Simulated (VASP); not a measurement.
# K3ScCl6 (Fm-3m) in VASP: single point with PBEsol

Aim: the single point of K3ScCl6 with PBEsol.

Everything below comes from runs of VASP 6.6.1. Logs are shortened: lines on timing, memory, paths and dates and some standing lists are left out, and cuts for length are marked.

### 1 The cell of the first run

The structure is cubic, space group Fm-3m (No. 225). The conventional cell has a = 10.925 Å, b = 10.925 Å, c = 10.925 Å, α = 90.00°, β = 90.00°, γ = 90.00°. K (site symmetry -43m) has 12 Cl at 3.87 Å and 4 K at 4.73 Å and 4 Sc at 4.73 Å within 5.1 Å. K (site symmetry m-3m) has 6 Cl at 2.97 Å within 3.9 Å. Within 3.3 Å of Sc (site symmetry m-3m) lie 6 Cl at 2.49 Å. Cl (site symmetry 4mm) has 1 Sc at 2.49 Å and 1 K at 2.97 Å within 3.3 Å.

### 2 Single point, PBEsol

File INCAR:

```
  PREC = Accurate
  ENCUT = 520
  EDIFF = 1E-6
  ISMEAR = 0
  SIGMA = 0.01
  LREAL = F
  LASPH = T
  NELM = 80
  ALGO = Normal
  ISIF = 2
  LWAVE = F
  LCHARG = T
  GGA = PS
  LELF = T
  LVHAR = T
  NBANDS = 51
```

File KPOINTS:

```
Automatic mesh
0
Gamma
  3 3 3
```

File POSCAR:

```
K3ScCl6
1.0
    0.0000000000      5.4624530000      5.4624530000
    5.4624530000      0.0000000000      5.4624530000
    5.4624530000      5.4624530000      0.0000000000
K Sc Cl
3 1 6
Direct
    0.7500000000      0.7500000000      0.7500000000
    0.2500000000      0.2500000000      0.2500000000
    0.5000000000      0.5000000000      0.5000000000
    0.0000000000      0.0000000000      0.0000000000
    0.7718300000      0.2281700000      0.2281700000
    0.2281700000      0.2281700000      0.7718300000
    0.2281700000      0.7718300000      0.7718300000
    0.2281700000      0.7718300000      0.2281700000
    0.7718300000      0.2281700000      0.7718300000
    0.7718300000      0.7718300000      0.2281700000
```

Potentials or basis: VASP PAW PBE potentials, release 64 (K_sv, Sc_sv, Cl).

Run with:

```
cat potpaw_PBE.64/K_sv/POTCAR potpaw_PBE.64/Sc_sv/POTCAR potpaw_PBE.64/Cl/POTCAR > POTCAR
mpirun -np 1 vasp_std > vasp.out
```

OUTCAR:

```text
PREC = Accurate
   ENCUT = 520
   EDIFF = 1E-6
   ISMEAR = 0
   LREAL = F
   LASPH = T
   NELM = 80
   ISIF = 2
   GGA = PS

 ion  position               nearest neighbor table
   1  0.750  0.750  0.750-
   2  0.250  0.250  0.250-
   3  0.500  0.500  0.500-   5 2.97   6 2.97   7 2.97   8 2.97   9 2.97  10 2.97
   4  0.000  0.000  0.000-   5 2.49   6 2.49   7 2.49   8 2.49   9 2.49  10 2.49
   5  0.772  0.228  0.228-   4 2.49   3 2.97
   6  0.228  0.228  0.772-   4 2.49   3 2.97
   7  0.228  0.772  0.772-   4 2.49   3 2.97
   8  0.228  0.772  0.228-   4 2.49   3 2.97
   9  0.772  0.228  0.772-   4 2.49   3 2.97
  10  0.772  0.772  0.228-   4 2.49   3 2.97

  LATTYP: Found a face centered cubic cell.
 ALAT       =    10.9249060000

  Lattice vectors:

 A1 = (   0.0000000000,   5.4624530000,   5.4624530000)
 A2 = (   5.4624530000,   0.0000000000,   5.4624530000)
 A3 = (   5.4624530000,   5.4624530000,   0.0000000000)

Analysis of symmetry for initial positions (statically):
=====================================================================
 Subroutine PRICEL returns:
 Original cell was already a primitive cell.

 Routine SETGRP: Setting up the symmetry group for a
 face centered cubic supercell.

 Subroutine GETGRP returns: Found 48 space group operations
 (whereof 48 operations were pure point group operations)
 out of a pool of 48 trial point group operations.

The static configuration has the point symmetry O_h .

Analysis of symmetry for dynamics (positions and initial velocities):
=====================================================================
 Subroutine PRICEL returns:
 Original cell was already a primitive cell.

 Routine SETGRP: Setting up the symmetry group for a
 face centered cubic supercell.

 Subroutine GETGRP returns: Found 48 space group operations
 (whereof 48 operations were pure point group operations)
 out of a pool of 48 trial point group operations.

The dynamic configuration has the point symmetry O_h .

 Subroutine INISYM returns: Found 48 space group operations
 (whereof 48 operations are pure point group operations),
 and found     1 'primitive' translations

----------------------------------------------------------------------------------------

                                     Primitive cell

  volume of cell :     325.9816

  direct lattice vectors                    reciprocal lattice vectors
     0.000000000  5.462453000  5.462453000    -0.091533968  0.091533968  0.091533968
     5.462453000  0.000000000  5.462453000     0.091533968 -0.091533968  0.091533968
     5.462453000  5.462453000  0.000000000     0.091533968  0.091533968 -0.091533968

  length of vectors
     7.725075116  7.725075116  7.725075116     0.158541484  0.158541484  0.158541484

  position of ions in fractional coordinates (direct lattice)
     0.750000000  0.750000000  0.750000000
     0.250000000  0.250000000  0.250000000
     0.500000000  0.500000000  0.500000000
     0.000000000  0.000000000  0.000000000
     0.771830000  0.228170000  0.228170000
     0.228170000  0.228170000  0.771830000
     0.228170000  0.771830000  0.771830000
     0.228170000  0.771830000  0.228170000
     0.771830000  0.228170000  0.771830000
     0.771830000  0.771830000  0.228170000

  ion indices of the primitive-cell ions
   primitive index   ion index
                 1           1
                 2           2
                 3           3
                 4           4
                 5           5
                 6           6
                 7           7
                 8           8
                 9           9
                10          10

----------------------------------------------------------------------------------------

 KPOINTS: Automatic mesh

Automatic generation of k-mesh.
 Grid dimensions read from file:
 generate k-points for:    3    3    3

 Generating k-lattice:

  Cartesian coordinates                     Fractional coordinates (reciprocal lattice)
    -0.030511323  0.030511323  0.030511323     0.333333333  0.000000000  0.000000000
     0.030511323 -0.030511323  0.030511323     0.000000000  0.333333333  0.000000000
     0.030511323  0.030511323 -0.030511323     0.000000000  0.000000000  0.333333333

  Length of vectors
     0.052847161  0.052847161  0.052847161

  Shift w.r.t. Gamma in fractional coordinates (k-lattice)
     0.000000000  0.000000000  0.000000000

 Subroutine IBZKPT returns following result:
 ===========================================

 Found      4 irreducible k-points:

 Following reciprocal coordinates:
            Coordinates               Weight
  0.000000  0.000000  0.000000      1.000000
  0.333333  0.000000  0.000000      8.000000
  0.333333  0.333333  0.000000      6.000000
 -0.333333  0.333333  0.000000     12.000000
   k-points           NKPTS =      4   k-points in BZ     NKDIM =      4   number of bands    NBANDS=     51
   number of dos      NEDOS =    301   number of ions     NIONS =     10
   total plane-waves  NPLWV = 216000
   dimension x,y,z NGX =    60 NGY =   60 NGZ =   60
   dimension x,y,z NGXF=   120 NGYF=  120 NGZF=  120
   ions per type =               3   1   6
   NGX,Y,Z   is equivalent  to a cutoff of  12.91, 12.91, 12.91 a.u.
   NGXF,Y,Z  is equivalent  to a cutoff of  25.82, 25.82, 25.82 a.u.
 SYSTEM =  unknown system
   PREC   = accura    normal or accurate (medium, high low for compatibility)
   ISTART =      0    job   : 0-new  1-cont  2-samecut
   ICHARG =      2    charge: 1-file 2-atom 10-const
   ISPIN  =      1    spin polarized calculation?
   LNONCOLLINEAR =      F non collinear calculations
   LSORBIT =      F    spin-orbit coupling
   LASPH  =      T    aspherical Exc in radial PAW
   ENCUT  =  520.0 eV  38.22 Ry    6.18 a.u.  14.36 14.36 14.36*2*pi/ulx,y,z
   NELM   =     80;   NELMIN=  2; NELMDL= -5     # of ELM steps
   EDIFF  = 0.1E-05   stopping-criterion for ELM
   LREAL  =      F    real-space projection
   EDIFFG = 0.1E-04   stopping-criterion for IOM
   NSW    =      0    number of steps for IOM
   IBRION =     -1    ionic relax: 0-MD 1-quasi-New 2-CG
   NFREE  =      0    steps in history (QN), initial steepest desc. (CG)
   ISIF   =      2    stress and relaxation
   ISYM   =      2    0-nonsym 1-usesym 2-fastsym
   POTIM  = 0.5000    time-step for ionic-motion
   TEBEG  =    0.0;   TEEND  =   0.0 temperature during run
   PSTRESS=    0.0 pullay stress
   NELECT =      80.0000    total number of electrons
   NUPDOWN=      -1.0000    fix difference up-down
   EMIN   =  10.00;   EMAX   =-10.00  energy-range for DOS
   EFERMI =   0.00;   METHOD = LEGACY
   ISMEAR =     0;   SIGMA  =   0.01  broadening in eV -4-tet -1-fermi 0-gaus
   EFERMI_NEDOS =   21; number of points for ismear=-14 and -15
   IALGO  =     38    algorithm
   IMIX   =      4    mixing-type and parameters
     AMIX     =   0.40;   BMIX     =  1.00
     AMIX_MAG =   1.60;   BMIX_MAG =  1.00
  volume/ion in A,a.u.               =      32.60       219.98
  Fermi-wavevector in a.u.,A,eV,Ry     =   1.024960  1.936894 14.293518  1.050544
  Thomas-Fermi vector in A             =   2.158775
   LORBIT       =      0    0 simple, 1 ext, 2 COOP (PROOUT), +10 PAW based schemes
   GGA     = PS    functional components
   LHFCALC =     F    Hartree Fock is set to
   AEXX    =    0.0000 exact exchange contribution
   IVDW    =     0    specifies the selected vdW correction
   LEPSILON=     F    determine dielectric tensor
   LRPA    =     F    only Hartree local field effects (RPA)
 non-spin polarized calculation
 Gauss-broadening in eV      SIGMA  =   0.01
  energy-cutoff  :      520.00
  volume of cell :      325.98
 maximum number of plane-waves:      8801
 NGX is ok and might be reduce to    60
   NGX = 29   NGY = 29   NGZ = 29

 number of electron      79.9999997 magnetization

 Free energy of the ion-electron system (eV)
  ---------------------------------------------------
  ext. energy  EPLUGINS =         0.00000000
  ---------------------------------------------------
  free energy    TOTEN  =       -41.91641174 eV

  energy without entropy =      -41.91641174  energy(sigma->0) =      -41.91641174

 E-fermi :  -1.3939     XC(G=0):  -7.4749

 val. band max:       -1.4691506885   @ k =   0.0000   0.0000   0.0000
 cond. band min:       2.5269141369   @ k =   0.3333   0.3333   0.0000
 fundamental gap:      3.9960648254
 Fermi energy:        -1.3938715440

 k-point     1 :       0.0000    0.0000    0.0000
  band No.  band energies     occupation
      1     -49.3467      2.00000
      2     -29.8989      2.00000
      3     -29.8985      2.00000
      4     -28.6328      2.00000
      5     -28.0510      2.00000
      6     -28.0510      2.00000
[... 43 lines left out ...]
     50       5.8841      0.00000
     51       5.8841      0.00000

 k-point     2 :       0.3333    0.0000    0.0000
  band No.  band energies     occupation
      1     -49.3467      2.00000
      2     -29.8988      2.00000
      3     -29.8986      2.00000
      4     -28.6328      2.00000
      5     -28.0510      2.00000
      6     -28.0510      2.00000
[... 43 lines left out ...]
     50       5.9334      0.00000
     51       6.3053      0.00000

 k-point     3 :       0.3333    0.3333    0.0000
  band No.  band energies     occupation
      1     -49.3467      2.00000
      2     -29.8988      2.00000
      3     -29.8986      2.00000
      4     -28.6328      2.00000
      5     -28.0510      2.00000
      6     -28.0510      2.00000
[... 43 lines left out ...]
     50       6.2163      0.00000
     51       6.2164      0.00000

 k-point     4 :      -0.3333    0.3333    0.0000
  band No.  band energies     occupation
      1     -49.3467      2.00000
      2     -29.8987      2.00000
      3     -29.8987      2.00000
      4     -28.6328      2.00000
      5     -28.0510      2.00000
      6     -28.0510      2.00000
[... 43 lines left out ...]
     50       6.2190      0.00000
     51       6.5750      0.00000

------------------------ aborting loop because EDIFF is reached ----------------------------------------

  FORCE on cell =-STRESS in cart. coord.  units (eV):
  Direction    XX          YY          ZZ          XY          YZ          ZX
  --------------------------------------------------------------------------------------
  -------------------------------------------------------------------------------------
  Total       -2.3967595     -2.3967595     -2.3967595     -0.0000000     -0.0000000      0.0000000
  in kB      -11.7799079    -11.7799079    -11.7799079     -0.0000000     -0.0000000      0.0000000
  external PRESSURE =     -11.7799079 kB  Pullay stress =       0.0000000 kB

 VOLUME and BASIS-vectors are now :
 -----------------------------------------------------------------------------
  energy-cutoff  :      520.00
  volume of cell :      325.98
      direct lattice vectors                 reciprocal lattice vectors
     0.000000000  5.462453000  5.462453000    -0.091533968  0.091533968  0.091533968
     5.462453000  0.000000000  5.462453000     0.091533968 -0.091533968  0.091533968
     5.462453000  5.462453000  0.000000000     0.091533968  0.091533968 -0.091533968

 POSITION                                       TOTAL-FORCE (eV/Angst)
 -----------------------------------------------------------------------------------
      8.19368      8.19368      8.19368        -0.000000      0.000000      0.000000
      2.73123      2.73123      2.73123        -0.000000      0.000000     -0.000000
      5.46245      5.46245      5.46245        -0.000000      0.000000      0.000000
      0.00000      0.00000      0.00000        -0.000000      0.000000      0.000000
      2.49274      5.46245      5.46245        -0.139649      0.000000      0.000000
      5.46245      5.46245      2.49274        -0.000000      0.000000     -0.139649
      8.43217      5.46245      5.46245         0.139649      0.000000      0.000000
      5.46245      2.49274      5.46245        -0.000000     -0.139649      0.000000
      5.46245      8.43217      5.46245        -0.000000      0.139649      0.000000
      5.46245      5.46245      8.43217        -0.000000      0.000000      0.139649
 -----------------------------------------------------------------------------------
    total drift:                                0.000000      0.000000      0.000000

  FREE ENERGIE OF THE ION-ELECTRON SYSTEM (eV)
  ---------------------------------------------------
  free  energy   TOTEN  =       -41.9164117381 eV

  energy  without entropy=      -41.9164117381  energy(sigma->0) =      -41.91641174
```

Wall time 88 s (1 thread of Intel Xeon Platinum 8488C (Sapphire Rapids), shared host); peak memory 0.5 GiB.

What came out:

| Item | Value |
| --- | --- |
| Free energy | -41.9164 eV |
| Pressure | -1.2 GPa |
| Largest force | 0.140 eV/Å |
| Band gap on the k mesh | 4.00 eV |

Forces on the atoms (eV/Å):
```
K    0.000  0.000  0.000
K    0.000  0.000  0.000
K    0.000  0.000  0.000
Sc   0.000  0.000  0.000
Cl  -0.140  0.000  0.000
Cl   0.000  0.000 -0.140
Cl   0.140  0.000  0.000
Cl   0.000 -0.140  0.000
Cl   0.000  0.140  0.000
Cl   0.000  0.000  0.140
```

Caveat: the PAW data sets were made with another functional, which shifts forces and pressure a little; an odd mesh through Γ misses points on the zone boundary, where band edges can lie.
